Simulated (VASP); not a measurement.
# MoPd (P-6m2) in VASP: single point with r2SCAN

Aim: the single point of MoPd with r2SCAN.

Program: VASP 6.6.1. These are calculated values, not measurements. Logs are shortened: lines on timing, memory, paths and dates and some standing lists are left out, and cuts for length are marked.

## Step 1: The cell of the first run

The structure is hexagonal, space group P-6m2 (No. 187). Conventional cell: a = 2.760 Å, b = 2.760 Å, c = 4.556 Å, α = 90.00°, β = 90.00°, γ = 120.00°. Within 3.6 Å of Mo (site symmetry -6m2) lie 6 Mo at 2.76 Å and 6 Pd at 2.78 Å. Within 3.6 Å of Pd (site symmetry -6m2) lie 6 Pd at 2.76 Å and 6 Mo at 2.78 Å.

## Step 2: Single point, r2SCAN

File POSCAR:

```
MoPd
1.0
    2.7597323607      0.0000000000      0.0000000000
   -1.3798661804      2.3899983321      0.0000000000
    0.0000000000      0.0000000000      4.5561033153
Mo Pd
1 1
Direct
    0.6666666667      0.3333333333      0.5000000000
    0.3333333333      0.6666666667      0.0000000000
```

File INCAR.step1:

```
ALGO     = Normal         # electronic algorithm
EDIFF    = 1E-4           # SCF threshold, eV
ENCUT    = 520            # plane-wave cutoff, eV
GGA      = PE             # functional
ISMEAR   = -1             # smearing method
LASPH    = T              # aspherical terms in the spheres
LCHARG   = F              # write CHGCAR
LREAL    = F              # projectors in reciprocal space
LWAVE    = T              # write WAVECAR
NBANDS   = 19             # bands
NELM     = 100            # most SCF steps
PREC     = Accurate       # precision mode
SIGMA    = 0.05           # smearing width, eV
```

File INCAR.step2:

```
ALGO     = Normal         # electronic algorithm
EDIFF    = 1E-7           # SCF threshold, eV
ENCUT    = 520            # plane-wave cutoff, eV
ISIF     = 2              # what is computed and relaxed
ISMEAR   = -1             # smearing method
ISTART   = 1            
LASPH    = T              # aspherical terms in the spheres
LCHARG   = F              # write CHGCAR
LMIXTAU  = T            
LREAL    = F              # projectors in reciprocal space
LWAVE    = F              # write WAVECAR
METAGGA  = R2SCAN         # meta-GGA
NBANDS   = 19             # bands
NELM     = 100            # most SCF steps
PREC     = Accurate       # precision mode
SIGMA    = 0.05           # smearing width, eV
```

File KPOINTS:

```
k-points
0
Gamma
  17 17 9
```

Potentials or basis: VASP PAW PBE potentials, release 64 (Mo_sv, Pd).

Run with:

```bash
cat potpaw_PBE.64/Mo_sv/POTCAR potpaw_PBE.64/Pd/POTCAR > POTCAR
cp INCAR.step1 INCAR
mpirun -np 1 vasp_std > vasp.out
cp INCAR.step2 INCAR
mpirun -np 1 vasp_std > vasp.out
```

OUTCAR:

```text
EDIFF = 1E-7
   ENCUT = 520
   ISIF = 2
   ISMEAR = -1
   ISTART = 1
   LASPH = T
   LREAL = F
   METAGGA = R2SCAN
   NELM = 100
   PREC = Accurate

 ion  position               nearest neighbor table
   1  0.667  0.333  0.500-   2 2.78   2 2.78   2 2.78   2 2.78   2 2.78   2 2.78
   2  0.333  0.667  0.000-   1 2.78   1 2.78   1 2.78   1 2.78   1 2.78   1 2.78

  LATTYP: Found a hexagonal cell.
 ALAT       =     2.7597323607
 C/A-ratio  =     1.6509221619

  Lattice vectors:

 A1 = (   2.7597323607,   0.0000000000,   0.0000000000)
 A2 = (  -1.3798661804,   2.3899983321,   0.0000000000)
 A3 = (   0.0000000000,   0.0000000000,   4.5561033153)

Analysis of symmetry for initial positions (statically):
=====================================================================
 Subroutine PRICEL returns:
 Original cell was already a primitive cell.

 Routine SETGRP: Setting up the symmetry group for a
 hexagonal supercell.

 Subroutine GETGRP returns: Found 12 space group operations
 (whereof 12 operations were pure point group operations)
 out of a pool of 24 trial point group operations.

The static configuration has the point symmetry D_3h.

Analysis of symmetry for dynamics (positions and initial velocities):
=====================================================================
 Subroutine PRICEL returns:
 Original cell was already a primitive cell.

 Routine SETGRP: Setting up the symmetry group for a
 hexagonal supercell.

 Subroutine GETGRP returns: Found 12 space group operations
 (whereof 12 operations were pure point group operations)
 out of a pool of 24 trial point group operations.

The dynamic configuration has the point symmetry D_3h.

 Subroutine INISYM returns: Found 12 space group operations
 (whereof 12 operations are pure point group operations),
 and found     1 'primitive' translations

----------------------------------------------------------------------------------------

                                     Primitive cell

  volume of cell :      30.0509

  direct lattice vectors                    reciprocal lattice vectors
     2.759732361  0.000000000  0.000000000     0.362353978  0.209205167  0.000000000
    -1.379866180  2.389998332  0.000000000     0.000000000  0.418410334  0.000000000
     0.000000000  0.000000000  4.556103315     0.000000000  0.000000000  0.219485804

  length of vectors
     2.759732361  2.759732361  4.556103315     0.418410334  0.418410334  0.219485804

  position of ions in fractional coordinates (direct lattice)
     0.666666667  0.333333333  0.500000000
     0.333333333  0.666666667  0.000000000

  ion indices of the primitive-cell ions
   primitive index   ion index
                 1           1
                 2           2

----------------------------------------------------------------------------------------

 KPOINTS: k-points

Automatic generation of k-mesh.
 Grid dimensions read from file:
 generate k-points for:   17   17    9

 Generating k-lattice:

  Cartesian coordinates                     Fractional coordinates (reciprocal lattice)
     0.021314940  0.012306186  0.000000000     0.058823529  0.000000000  0.000000000
     0.000000000  0.024612373  0.000000000     0.000000000  0.058823529  0.000000000
     0.000000000  0.000000000  0.024387312     0.000000000  0.000000000  0.111111111

  Length of vectors
     0.024612373  0.024612373  0.024387312

  Shift w.r.t. Gamma in fractional coordinates (k-lattice)
     0.000000000  0.000000000  0.000000000

 Subroutine IBZKPT returns following result:
 ===========================================

 Found    165 irreducible k-points:

 Following reciprocal coordinates:
            Coordinates               Weight
  0.000000  0.000000  0.000000      1.000000
  0.058824  0.000000  0.000000      6.000000
  0.117647  0.000000  0.000000      6.000000
  0.176471  0.000000  0.000000      6.000000
  0.235294  0.000000  0.000000      6.000000
  0.294118  0.000000  0.000000      6.000000
[... 16 lines left out ...]
  0.411765  0.117647  0.000000     12.000000
  0.176471  0.176471  0.000000      6.000000
 [... further k-points ...]
   k-points           NKPTS =    165   k-points in BZ     NKDIM =    165   number of bands    NBANDS=     19
   number of dos      NEDOS =    301   number of ions     NIONS =      2
   total plane-waves  NPLWV =  20736
   dimension x,y,z NGX =    24 NGY =   24 NGZ =   36
   dimension x,y,z NGXF=    48 NGYF=   48 NGZF=   72
   ions per type =               1   1
   NGX,Y,Z   is equivalent  to a cutoff of  14.46, 14.46, 13.14 a.u.
   NGXF,Y,Z  is equivalent  to a cutoff of  28.92, 28.92, 26.27 a.u.
 SYSTEM =  unknown system
   PREC   = accura    normal or accurate (medium, high low for compatibility)
   ISTART =      1    job   : 0-new  1-cont  2-samecut
   ICHARG =      0    charge: 1-file 2-atom 10-const
   ISPIN  =      1    spin polarized calculation?
   LNONCOLLINEAR =      F non collinear calculations
   LSORBIT =      F    spin-orbit coupling
   LASPH  =      T    aspherical Exc in radial PAW
   ENCUT  =  520.0 eV  38.22 Ry    6.18 a.u.   5.13  5.13  8.47*2*pi/ulx,y,z
   NELM   =    100;   NELMIN=  2; NELMDL=  0     # of ELM steps
   EDIFF  = 0.1E-06   stopping-criterion for ELM
   LREAL  =      F    real-space projection
   EDIFFG = 0.1E-05   stopping-criterion for IOM
   NSW    =      0    number of steps for IOM
   IBRION =     -1    ionic relax: 0-MD 1-quasi-New 2-CG
   NFREE  =      0    steps in history (QN), initial steepest desc. (CG)
   ISIF   =      2    stress and relaxation
   ISYM   =      2    0-nonsym 1-usesym 2-fastsym
   POTIM  = 0.5000    time-step for ionic-motion
   TEBEG  =    0.0;   TEEND  =   0.0 temperature during run
   PSTRESS=    0.0 pullay stress
   NELECT =      24.0000    total number of electrons
   NUPDOWN=      -1.0000    fix difference up-down
   EMIN   =  10.00;   EMAX   =-10.00  energy-range for DOS
   EFERMI =   0.00;   METHOD = LEGACY
   ISMEAR =    -1;   SIGMA  =   0.05  broadening in eV -4-tet -1-fermi 0-gaus
   EFERMI_NEDOS =   21; number of points for ismear=-14 and -15
   IALGO  =     38    algorithm
   IMIX   =      4    mixing-type and parameters
     AMIX     =   0.40;   BMIX     =  1.00
     AMIX_MAG =   1.60;   BMIX_MAG =  1.00
  volume/ion in A,a.u.               =      15.03       101.40
  Fermi-wavevector in a.u.,A,eV,Ry     =   1.518888  2.870283 31.388940  2.307022
  Thomas-Fermi vector in A             =   2.627948
   LORBIT       =      0    0 simple, 1 ext, 2 COOP (PROOUT), +10 PAW based schemes
   METAGGA = R2SCAN    functional components
   LHFCALC =     F    Hartree Fock is set to
   AEXX    =    0.0000 exact exchange contribution
   IVDW    =     0    specifies the selected vdW correction
   LEPSILON=     F    determine dielectric tensor
   LRPA    =     F    only Hartree local field effects (RPA)
 non-spin polarized calculation
  energy-cutoff  :      520.00
  volume of cell :       30.05
 maximum number of plane-waves:       826
 NGX is ok and might be reduce to    24
   NGX = 11   NGY = 11   NGZ = 17

 number of electron      23.9999997 magnetization

 Free energy of the ion-electron system (eV)
  ---------------------------------------------------
  ext. energy  EPLUGINS =         0.00000000
  ---------------------------------------------------
  free energy    TOTEN  =       -48.88480655 eV

  energy without entropy =      -48.87347875  energy(sigma->0) =      -48.87914265

 E-fermi :  11.5937     XC(G=0): -14.5392

 val. band max:       11.5910532573   @ k =   0.0588   0.0000   0.4444
 cond. band min:      11.5958597075   @ k =   0.3529   0.1765   0.3333
 fundamental gap:      0.0048064502
 Fermi energy:        11.5936512957

 k-point     1 :       0.0000    0.0000    0.0000
  band No.  band energies     occupation
      1     -51.4248      2.00000
      2     -24.8799      2.00000
      3     -23.9882      2.00000
      4     -23.9882      2.00000
      5       3.7156      2.00000
      6       5.5866      2.00000
[... 11 lines left out ...]
     18      26.2670      0.00000
     19      28.6395      0.00000

 k-point     2 :       0.0588    0.0000    0.0000
  band No.  band energies     occupation
      1     -51.4176      2.00000
      2     -24.8734      2.00000
      3     -24.0358      2.00000
      4     -23.9988      2.00000
      5       3.8422      2.00000
      6       5.6788      2.00000
[... 11 lines left out ...]
     18      26.5469      0.00000
     19      28.8108      0.00000

 k-point     3 :       0.1176    0.0000    0.0000
  band No.  band energies     occupation
      1     -51.3967      2.00000
      2     -24.8545      2.00000
      3     -24.1708      2.00000
      4     -24.0291      2.00000
      5       4.2066      2.00000
      6       5.9256      2.00000
[... 11 lines left out ...]
     18      27.2465      0.00000
     19      29.2501      0.00000

 k-point     4 :       0.1765    0.0000    0.0000
  band No.  band energies     occupation
      1     -51.3650      2.00000
      2     -24.8258      2.00000
      3     -24.3721      2.00000
      4     -24.0747      2.00000
      5       4.7570      2.00000
      6       6.2242      2.00000
[... 11 lines left out ...]
     18      27.3729      0.00000
     19      29.3642      0.00000

 k-point     5 :       0.2353    0.0000    0.0000
  band No.  band energies     occupation
      1     -51.3265      2.00000
      2     -24.7910      2.00000
      3     -24.6096      2.00000
      4     -24.1292      2.00000
      5       5.3822      2.00000
      6       6.3849      2.00000
[... 11 lines left out ...]
     18      25.7823      0.00000
     19      28.4003      0.00000

 k-point     6 :       0.2941    0.0000    0.0000
  band No.  band energies     occupation
      1     -51.2863      2.00000
      2     -24.8501      2.00000
      3     -24.7547      2.00000
      4     -24.1851      2.00000
      5       5.8522      2.00000
      6       6.3579      2.00000
[... 11 lines left out ...]
     18      23.8288      0.00000
     19      27.4396      0.00000

 k-point     7 :       0.3529    0.0000    0.0000
  band No.  band energies     occupation
      1     -51.2500      2.00000
      2     -25.0619      2.00000
      3     -24.7219      2.00000
      4     -24.2349      2.00000
      5       5.8950      2.00000
      6       6.4031      2.00000
[... 11 lines left out ...]
     18      22.1460      0.00000
     19      26.4767      0.00000

 k-point     8 :       0.4118    0.0000    0.0000
  band No.  band energies     occupation
      1     -51.2224      2.00000
      2     -25.2187      2.00000
      3     -24.6971      2.00000
      4     -24.2721      2.00000
      5       5.7625      2.00000
      6       6.2909      2.00000
[... 256 lines left out ...]
 k-point    20 :       0.2353    0.1176    0.0000
  band No.  band energies     occupation
      1     -51.2740      2.00000
      2     -24.8658      2.00000
      3     -24.7436      2.00000
      4     -24.2640      2.00000
      5       6.2119      2.00000
      6       6.6107      2.00000
[... 11 lines left out ...]
     18      23.8199      0.00000
     19      25.8406      0.00000

 k-point    21 :       0.2941    0.1176    0.0000
  band No.  band energies     occupation
      1     -51.2401      2.00000
      2     -25.0449      2.00000
      3     -24.7129      2.00000
      4     -24.3305      2.00000
      5       6.2375      2.00000
      6       6.6011      2.00000
[... 11 lines left out ...]
     18      22.1216      0.00000
     19      24.7984      0.00000

 k-point    22 :       0.3529    0.1176    0.0000
  band No.  band energies     occupation
      1     -51.2143      2.00000
      2     -25.1779      2.00000
      3     -24.6897      2.00000
      4     -24.3802      2.00000
      5       6.0844      2.00000
      6       6.3171      2.00000
[... 11 lines left out ...]
     18      22.2114      0.00000
     19      23.9109      0.00000

 k-point    23 :       0.4118    0.1176    0.0000
  band No.  band energies     occupation
      1     -51.2005      2.00000
      2     -25.2486      2.00000
      3     -24.6773      2.00000
      4     -24.4067      2.00000
      5       5.9910      2.00000
      6       6.1700      2.00000
[... 11 lines left out ...]
     18      22.8378      0.00000
     19      23.3760      0.00000

 k-point    24 :       0.1765    0.1765    0.0000
  band No.  band energies     occupation
      1     -51.2774      2.00000
      2     -24.8247      2.00000
      3     -24.7466      2.00000
      4     -24.2827      2.00000
      5       6.3012      2.00000
      6       6.8814      2.00000
[... 11 lines left out ...]
     18      24.6743      0.00000
     19      25.0109      0.00000

 [... further k-points ...]
[... 5 lines left out ...]
  --------------------------------------------------------------------------------------
  -------------------------------------------------------------------------------------
  Total        0.1750103      0.1750103      0.1697559     -0.0000000     -0.0000000      0.0000000
  in kB        9.3307417      9.3307417      9.0505968     -0.0000000     -0.0000000      0.0000000
  external PRESSURE =       9.2373601 kB  Pullay stress =       0.0000000 kB

 VOLUME and BASIS-vectors are now :
 -----------------------------------------------------------------------------
  energy-cutoff  :      520.00
  volume of cell :       30.05
      direct lattice vectors                 reciprocal lattice vectors
     2.759732361  0.000000000  0.000000000     0.362353978  0.209205167  0.000000000
    -1.379866180  2.389998332  0.000000000     0.000000000  0.418410334  0.000000000
     0.000000000  0.000000000  4.556103315     0.000000000  0.000000000  0.219485804

 POSITION                                       TOTAL-FORCE (eV/Angst)
 -----------------------------------------------------------------------------------
      1.37987      0.79667      2.27805         0.000000      0.000000      0.000000
     -0.00000      1.59333      0.00000        -0.000000      0.000000      0.000000
 -----------------------------------------------------------------------------------
    total drift:                                0.000000     -0.000000      0.000000

  FREE ENERGIE OF THE ION-ELECTRON SYSTEM (eV)
  ---------------------------------------------------
  free  energy   TOTEN  =       -48.8848065531 eV

  energy  without entropy=      -48.8734787536  energy(sigma->0) =      -48.87914265
```

Run time: 23 min. Hardware: 1 thread of AMD EPYC 7R13, shared host; peak memory 0.21 GiB.

Results:

```yaml
Free_energy: -48.8848 eV
Pressure: 0.9 GPa
Band_gap_on_the_k_mesh: zero (band 12 reaches 12.83 eV, above the bottom of band 13 at 10.56 eV)
```

Levels at points of the mesh, in eV from the Fermi level:
| k point | band 10 | band 11 | band 12 | band 13 | band 14 | band 15 |
| --- | --- | --- | --- | --- | --- | --- |
| (0.00, 0.00, 0.00) | -2.34 | -2.34 | -0.61 | -0.61 | 0.64 | 2.52 |

Caveat: the PAW data sets were made with another functional, which shifts forces and pressure a little.
